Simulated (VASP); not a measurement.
# Nb5As4Pd4 (I4/m) in VASP: single point with r2SCAN

Aim: the single point of Nb5As4Pd4 with r2SCAN.

Program: VASP 6.6.1. These are calculated values, not measurements. Logs are shortened: lines on timing, memory, paths and dates and some standing lists are left out, and cuts for length are marked.

## 1. The cell of the first run

It takes space group I4/m (No. 87, tetragonal). The conventional cell has a = 10.685 Å, b = 10.685 Å, c = 3.833 Å, α = 90.00°, β = 90.00°, γ = 90.00°. Nb (site symmetry m) has 5 As at 2.69 to 3.04 Å and 4 Pd at 3.00 to 3.14 Å and 4 Nb at 3.03 to 3.32 Å within 3.5 Å. Within 3.6 Å of Nb (site symmetry 4/m) lie 4 As at 2.70 Å and 8 Nb at 3.03 Å. As (site symmetry m) has 3 Pd at 2.48 to 2.54 Å and 6 Nb at 2.69 to 3.04 Å within 3.3 Å. Within 3.3 Å of Pd (site symmetry m) lie 3 As at 2.48 to 2.54 Å and 5 Pd at 2.96 to 3.19 Å and 4 Nb at 3.00 to 3.14 Å.

## 2. Single point, r2SCAN

The input, POSCAR:

```
Nb5As4Pd4
1.0
   -5.3423824400      5.3423824400      1.9165234100
    5.3423824400     -5.3423824400      1.9165234100
    5.3423824400      5.3423824400     -1.9165234100
Nb As Pd
5 4 4
Direct
    0.3833028794      0.3137066224      0.6970095018
    0.3137066224      0.6166971206      0.9304037430
    0.6166971206      0.6862933776      0.3029904982
    0.6862933776      0.3833028794      0.0695962570
    0.0000000000      0.0000000000      0.0000000000
    0.2444777769      0.0652705503      0.3097483273
    0.0652705503      0.7555222231      0.8207927734
    0.7555222231      0.9347294497      0.6902516727
    0.9347294497      0.2444777769      0.1792072266
    0.1125474961      0.4019934509      0.5145409470
    0.4019934509      0.8874525039      0.2894459548
    0.8874525039      0.5980065491      0.4854590530
    0.5980065491      0.1125474961      0.7105540452
```

The input, INCAR.step1:

```
ALGO = Normal ; EDIFF = 1E-5
ENCUT = 550 ; GGA = PE
GGA_COMPAT = F ; ISMEAR = -1
KPAR = 4 ; LASPH = T
LCHARG = F ; LREAL = F
LWAVE = T ; NBANDS = 74
NELM = 120 ; PREC = Accurate
SIGMA = 0.1
```

The input, INCAR.step2:

```
ALGO = Normal ; EDIFF = 1E-6
ENCUT = 550 ; GGA_COMPAT = F
ISIF = 2 ; ISMEAR = -1
ISTART = 1 ; KPAR = 4
LASPH = T ; LCHARG = T
LMIXTAU = T ; LREAL = F
LVHAR = T ; LWAVE = F
METAGGA = R2SCAN ; NBANDS = 74
NELM = 120 ; PREC = Accurate
SIGMA = 0.1
```

The input, KPOINTS:

```
k-points
0
Gamma
  6 6 6
```

Potentials or basis: VASP PAW PBE potentials, release 64 (Nb_sv, As, Pd).

On the command line:

```bash
$ cat potpaw_PBE.64/Nb_sv/POTCAR potpaw_PBE.64/As/POTCAR potpaw_PBE.64/Pd/POTCAR > POTCAR
$ cp INCAR.step1 INCAR
$ mpirun -np 4 vasp_std > vasp.out
$ cp INCAR.step2 INCAR
$ mpirun -np 4 vasp_std > vasp.out
```

OUTCAR:

```text
EDIFF = 1E-6
   ENCUT = 550
   ISIF = 2
   ISMEAR = -1
   ISTART = 1
   LASPH = T
   LREAL = F
   METAGGA = R2SCAN
   NELM = 120
   PREC = Accurate

 ion  position               nearest neighbor table
   1  0.383  0.314  0.697-   8 2.69   8 2.69   7 2.80   7 2.80  12 3.00  12 3.00   5 3.03   5 3.03
                            10 3.04  13 3.14
   2  0.314  0.617  0.930-   9 2.69   9 2.69   8 2.80   8 2.80  13 3.00  13 3.00   5 3.03   5 3.03
                            11 3.04  10 3.14
   3  0.617  0.686  0.303-   6 2.69   6 2.69   9 2.80   9 2.80  10 3.00  10 3.00   5 3.03   5 3.03
                            12 3.04  11 3.14
   4  0.686  0.383  0.070-   7 2.69   7 2.69   6 2.80   6 2.80  11 3.00  11 3.00   5 3.03   5 3.03
                            13 3.04  12 3.14
   5  0.000  0.000  0.000-   7 2.70   9 2.70   8 2.70   6 2.70   3 3.03   3 3.03   4 3.03   2 3.03
                             1 3.03   4 3.03   2 3.03   1 3.03
   6  0.244  0.065  0.310-  12 2.48  12 2.48  11 2.54   3 2.69   3 2.69   5 2.70   4 2.80   4 2.80

   7  0.065  0.756  0.821-  13 2.48  13 2.48  12 2.54   4 2.69   4 2.69   5 2.70   1 2.80   1 2.80

   8  0.756  0.935  0.690-  10 2.48  10 2.48  13 2.54   1 2.69   1 2.69   5 2.70   2 2.80   2 2.80

   9  0.935  0.244  0.179-  11 2.48  11 2.48  10 2.54   2 2.69   2 2.69   5 2.70   3 2.80   3 2.80

  10  0.113  0.402  0.515-   8 2.48   8 2.48   9 2.54  11 2.96  13 2.96  13 2.96  11 2.96   3 3.00
                             3 3.00   1 3.04   2 3.14  12 3.19
  11  0.402  0.887  0.289-   9 2.48   9 2.48   6 2.54  10 2.96  12 2.96  12 2.96  10 2.96   4 3.00
                             4 3.00   2 3.04   3 3.14  13 3.19
  12  0.887  0.598  0.485-   6 2.48   6 2.48   7 2.54  13 2.96  11 2.96  11 2.96  13 2.96   1 3.00
                             1 3.00   3 3.04   4 3.14  10 3.19
  13  0.598  0.113  0.711-   7 2.48   7 2.48   8 2.54  12 2.96  10 2.96  10 2.96  12 2.96   2 3.00
                             2 3.00   4 3.04   1 3.14  11 3.19

  LATTYP: Found a body centered tetragonal cell.
 ALAT       =    10.6847648800
 C/A-ratio  =     0.3587394634

  Lattice vectors:

 A1 = (  -5.3423824400,   5.3423824400,   1.9165234100)
 A2 = (   5.3423824400,  -5.3423824400,   1.9165234100)
 A3 = (   5.3423824400,   5.3423824400,  -1.9165234100)

Analysis of symmetry for initial positions (statically):
=====================================================================
 Subroutine PRICEL returns:
 Original cell was already a primitive cell.

 Routine SETGRP: Setting up the symmetry group for a
 body centered tetragonal supercell.

 Subroutine GETGRP returns: Found  8 space group operations
 (whereof  8 operations were pure point group operations)
 out of a pool of 16 trial point group operations.

The static configuration has the point symmetry C_4h.

Analysis of symmetry for dynamics (positions and initial velocities):
=====================================================================
 Subroutine PRICEL returns:
 Original cell was already a primitive cell.

 Routine SETGRP: Setting up the symmetry group for a
 body centered tetragonal supercell.

 Subroutine GETGRP returns: Found  8 space group operations
 (whereof  8 operations were pure point group operations)
 out of a pool of 16 trial point group operations.

The dynamic configuration has the point symmetry C_4h.

 Subroutine INISYM returns: Found  8 space group operations
 (whereof  8 operations are pure point group operations),
 and found     1 'primitive' translations

----------------------------------------------------------------------------------------

                                     Primitive cell

  volume of cell :     218.7984

  direct lattice vectors                    reciprocal lattice vectors
    -5.342382440  5.342382440  1.916523410     0.000000000  0.093591203  0.260889065
     5.342382440 -5.342382440  1.916523410     0.093591203  0.000000000  0.260889065
     5.342382440  5.342382440 -1.916523410     0.093591203  0.093591203  0.000000000

  length of vectors
     7.794559786  7.794559786  7.794559786     0.277168572  0.277168572  0.132357949

  position of ions in fractional coordinates (direct lattice)
     0.383302879  0.313706622  0.697009502
     0.313706622  0.616697121  0.930403743
     0.616697121  0.686293378  0.302990498
     0.686293378  0.383302879  0.069596257
     0.000000000  0.000000000  0.000000000
     0.244477777  0.065270550  0.309748327
     0.065270550  0.755522223  0.820792773
     0.755522223  0.934729450  0.690251673
     0.934729450  0.244477777  0.179207227
     0.112547496  0.401993451  0.514540947
     0.401993451  0.887452504  0.289445955
     0.887452504  0.598006549  0.485459053
     0.598006549  0.112547496  0.710554045

  ion indices of the primitive-cell ions
   primitive index   ion index
                 1           1
                 2           2
                 3           3
                 4           4
                 5           5
                 6           6
                 7           7
                 8           8
                 9           9
                10          10
                11          11
                12          12
                13          13

----------------------------------------------------------------------------------------

 KPOINTS: k-points

Automatic generation of k-mesh.
 Grid dimensions read from file:
 generate k-points for:    6    6    6

 Generating k-lattice:

  Cartesian coordinates                     Fractional coordinates (reciprocal lattice)
     0.000000000  0.015598534  0.043481511     0.166666667  0.000000000  0.000000000
     0.015598534  0.000000000  0.043481511     0.000000000  0.166666667  0.000000000
     0.015598534  0.015598534  0.000000000     0.000000000  0.000000000  0.166666667

  Length of vectors
     0.046194762  0.046194762  0.022059658

  Shift w.r.t. Gamma in fractional coordinates (k-lattice)
     0.000000000  0.000000000  0.000000000

 Subroutine IBZKPT returns following result:
 ===========================================

 Found     36 irreducible k-points:

 Following reciprocal coordinates:
            Coordinates               Weight
  0.000000  0.000000  0.000000      1.000000
  0.166667  0.000000 -0.000000      8.000000
  0.333333  0.000000 -0.000000      8.000000
  0.500000  0.000000  0.000000      4.000000
  0.166667  0.166667 -0.000000      8.000000
  0.333333  0.166667 -0.000000      8.000000
[... 16 lines left out ...]
 -0.333333  0.333333 -0.166667      4.000000
 -0.166667  0.333333  0.166667      8.000000
 [... further k-points ...]
   k-points           NKPTS =     36   k-points in BZ     NKDIM =     36   number of bands    NBANDS=     74
   number of dos      NEDOS =    301   number of ions     NIONS =     13
   total plane-waves  NPLWV = 216000
   dimension x,y,z NGX =    60 NGY =   60 NGZ =   60
   dimension x,y,z NGXF=   120 NGYF=  120 NGZF=  120
   ions per type =               5   4   4
   NGX,Y,Z   is equivalent  to a cutoff of  12.80, 12.80, 12.80 a.u.
   NGXF,Y,Z  is equivalent  to a cutoff of  25.59, 25.59, 25.59 a.u.
 SYSTEM =  unknown system
   PREC   = accura    normal or accurate (medium, high low for compatibility)
   ISTART =      1    job   : 0-new  1-cont  2-samecut
   ICHARG =      0    charge: 1-file 2-atom 10-const
   ISPIN  =      1    spin polarized calculation?
   LNONCOLLINEAR =      F non collinear calculations
   LSORBIT =      F    spin-orbit coupling
   LASPH  =      T    aspherical Exc in radial PAW
   ENCUT  =  550.0 eV  40.42 Ry    6.36 a.u.  14.90 14.90 14.90*2*pi/ulx,y,z
   NELM   =    120;   NELMIN=  2; NELMDL=  0     # of ELM steps
   EDIFF  = 0.1E-05   stopping-criterion for ELM
   LREAL  =      F    real-space projection
   EDIFFG = 0.1E-04   stopping-criterion for IOM
   NSW    =      0    number of steps for IOM
   IBRION =     -1    ionic relax: 0-MD 1-quasi-New 2-CG
   NFREE  =      0    steps in history (QN), initial steepest desc. (CG)
   ISIF   =      2    stress and relaxation
   ISYM   =      2    0-nonsym 1-usesym 2-fastsym
   POTIM  = 0.5000    time-step for ionic-motion
   TEBEG  =    0.0;   TEEND  =   0.0 temperature during run
   PSTRESS=    0.0 pullay stress
   NELECT =     125.0000    total number of electrons
   NUPDOWN=      -1.0000    fix difference up-down
   EMIN   =  10.00;   EMAX   =-10.00  energy-range for DOS
   EFERMI =   0.00;   METHOD = LEGACY
   ISMEAR =    -1;   SIGMA  =   0.10  broadening in eV -4-tet -1-fermi 0-gaus
   EFERMI_NEDOS =   21; number of points for ismear=-14 and -15
   IALGO  =     38    algorithm
   IMIX   =      4    mixing-type and parameters
     AMIX     =   0.40;   BMIX     =  1.00
     AMIX_MAG =   1.60;   BMIX_MAG =  1.00
  volume/ion in A,a.u.               =      16.83       113.58
  Fermi-wavevector in a.u.,A,eV,Ry     =   1.358408  2.567018 25.106444  1.845272
  Thomas-Fermi vector in A             =   2.485244
   LORBIT       =      0    0 simple, 1 ext, 2 COOP (PROOUT), +10 PAW based schemes
   METAGGA = R2SCAN    functional components
   LHFCALC =     F    Hartree Fock is set to
   AEXX    =    0.0000 exact exchange contribution
   IVDW    =     0    specifies the selected vdW correction
   LEPSILON=     F    determine dielectric tensor
   LRPA    =     F    only Hartree local field effects (RPA)
 non-spin polarized calculation
  energy-cutoff  :      550.00
  volume of cell :      218.80
 maximum number of plane-waves:      6440
   NGX = 29   NGY = 29   NGZ = 29

 number of electron     125.0000002 magnetization

 Free energy of the ion-electron system (eV)
  ---------------------------------------------------
  ext. energy  EPLUGINS =         0.00000000
  ---------------------------------------------------
  free energy    TOTEN  =      -282.16450876 eV

  energy without entropy =     -281.97450990  energy(sigma->0) =     -282.06950933

 E-fermi :  10.2372     XC(G=0): -13.1128

 val. band max:       10.2357048054   @ k =  -0.1667   0.3333  -0.0000
 cond. band min:      10.2433767431   @ k =   0.5000   0.5000   0.1667
 fundamental gap:      0.0076719377
 Fermi energy:        10.2372046526

 k-point     1 :       0.0000    0.0000    0.0000
  band No.  band energies     occupation
      1     -47.2237      2.00000
      2     -47.2038      2.00000
      3     -47.2038      2.00000
      4     -47.1985      2.00000
      5     -46.6347      2.00000
      6     -22.7121      2.00000
[... 66 lines left out ...]
     73      12.4229      0.00000
     74      12.4396      0.00000

 k-point     2 :       0.1667    0.0000   -0.0000
  band No.  band energies     occupation
      1     -47.2210      2.00000
      2     -47.2038      2.00000
      3     -47.2036      2.00000
      4     -47.1971      2.00000
      5     -46.6356      2.00000
      6     -22.7077      2.00000
[... 66 lines left out ...]
     73      12.4015      0.00000
     74      12.5280      0.00000

 k-point     3 :       0.3333    0.0000   -0.0000
  band No.  band energies     occupation
      1     -47.2156      2.00000
      2     -47.2033      2.00000
      3     -47.2031      2.00000
      4     -47.1946      2.00000
      5     -46.6372      2.00000
      6     -22.7093      2.00000
[... 1606 lines left out ...]
     73      12.3961      0.00000
     74      12.6043      0.00000

 k-point    24 :      -0.1667    0.3333    0.1667
  band No.  band energies     occupation
      1     -47.2196      2.00000
      2     -47.2056      2.00000
      3     -47.2050      2.00000
      4     -47.1952      2.00000
      5     -46.6355      2.00000
      6     -22.7059      2.00000
[... 66 lines left out ...]
     73      12.4731      0.00000
     74      12.6678      0.00000

 [... further k-points ...]

------------------------ aborting loop because EDIFF is reached ----------------------------------------

  FORCE on cell =-STRESS in cart. coord.  units (eV):
  Direction    XX          YY          ZZ          XY          YZ          ZX
  --------------------------------------------------------------------------------------
  -------------------------------------------------------------------------------------
  Total       -8.2623714     -8.2623714     -9.1941287     -0.0000003      0.0000000     -0.0000000
  in kB      -60.5022086    -60.5022086    -67.3251135     -0.0000020      0.0000000     -0.0000000
  external PRESSURE =     -62.7765102 kB  Pullay stress =       0.0000000 kB

 VOLUME and BASIS-vectors are now :
 -----------------------------------------------------------------------------
  energy-cutoff  :      550.00
  volume of cell :      218.80
      direct lattice vectors                 reciprocal lattice vectors
    -5.342382440  5.342382440  1.916523410     0.000000000  0.093591203  0.260889065
     5.342382440 -5.342382440  1.916523410     0.093591203  0.000000000  0.260889065
     5.342382440  5.342382440 -1.916523410     0.093591203  0.093591203  0.000000000

 POSITION                                       TOTAL-FORCE (eV/Angst)
 -----------------------------------------------------------------------------------
      3.35188      4.09550      0.00000         0.002378      0.001462      0.000000
      6.58926      3.35188     -0.00000        -0.001462      0.002378     -0.000000
      1.99050      1.24688      1.91652        -0.002378     -0.001462     -0.000000
     -1.24688      1.99050      1.91652         0.001462     -0.002378      0.000000
      0.00000      0.00000      0.00000        -0.000000      0.000000     -0.000000
      0.69740      2.61219     -0.00000        -0.001508     -0.013539     -0.000000
      8.07258      0.69740      0.00000         0.013539     -0.001508     -0.000000
      4.64498      2.73019      1.91652         0.001508      0.013539      0.000000
     -2.73019      4.64498      1.91652        -0.013539      0.001508      0.000000
      4.29521      1.20254      0.00000        -0.003385      0.005781     -0.000000
      4.13984     -1.04718      1.91652        -0.005781     -0.003385      0.000000
      1.04718      4.13984      1.91652         0.003385     -0.005781      0.000000
      1.20254      6.38956      0.00000         0.005781      0.003385     -0.000000
 -----------------------------------------------------------------------------------
    total drift:                                0.000000      0.000000      0.000000

  FREE ENERGIE OF THE ION-ELECTRON SYSTEM (eV)
  ---------------------------------------------------
  free  energy   TOTEN  =      -282.1645087571 eV

  energy  without entropy=     -281.9745099012  energy(sigma->0) =     -282.06950933
```

It took 25 min on 4 MPI ranks of Oxide Virtual Turin-like, shared host; peak memory 0.87 GiB.

What came out:

```
Free energy            : -282.1645 eV
Pressure               : -6.3 GPa
Largest force          : 0.014 eV/Å
Band gap on the k mesh : zero (an odd number of electrons rules out a gap without spin polarisation)
```

Forces on the atoms (eV/Å):
```
Nb   0.002  0.001  0.000
Nb  -0.001  0.002  0.000
Nb  -0.002 -0.001  0.000
Nb   0.001 -0.002  0.000
Nb   0.000  0.000  0.000
As  -0.002 -0.014  0.000
As   0.014 -0.002  0.000
As   0.002  0.014  0.000
As  -0.014  0.002  0.000
Pd  -0.003  0.006  0.000
Pd  -0.006 -0.003  0.000
Pd   0.003 -0.006  0.000
Pd   0.006  0.003  0.000
```

Levels at points of the mesh, in eV from the Fermi level:
| k point | band 58 | band 59 | band 60 | band 61 | band 62 | band 63 | band 64 | band 65 | band 66 | band 67 |
| --- | --- | --- | --- | --- | --- | --- | --- | --- | --- | --- |
| (0.00, 0.00, 0.00) | -0.80 | -0.57 | -0.57 | -0.48 | -0.32 | -0.32 | 0.13 | 0.51 | 0.85 | 1.10 |
| (0.50, 0.00, 0.00) | -1.59 | -1.51 | -0.84 | -0.75 | -0.38 | -0.18 | 0.86 | 0.94 | 0.96 | 1.05 |
| (0.50, 0.50, 0.00) | -1.20 | -0.97 | -0.78 | -0.67 | -0.27 | 0.02 | 0.24 | 0.34 | 0.51 | 0.86 |
| (0.50, 0.50, 0.50) | -1.12 | -0.69 | -0.59 | -0.59 | -0.14 | -0.14 | 0.04 | 0.10 | 0.60 | 0.60 |

Caveat: the cell stands under tension; the PAW data sets were made with another functional, which shifts forces and pressure a little.
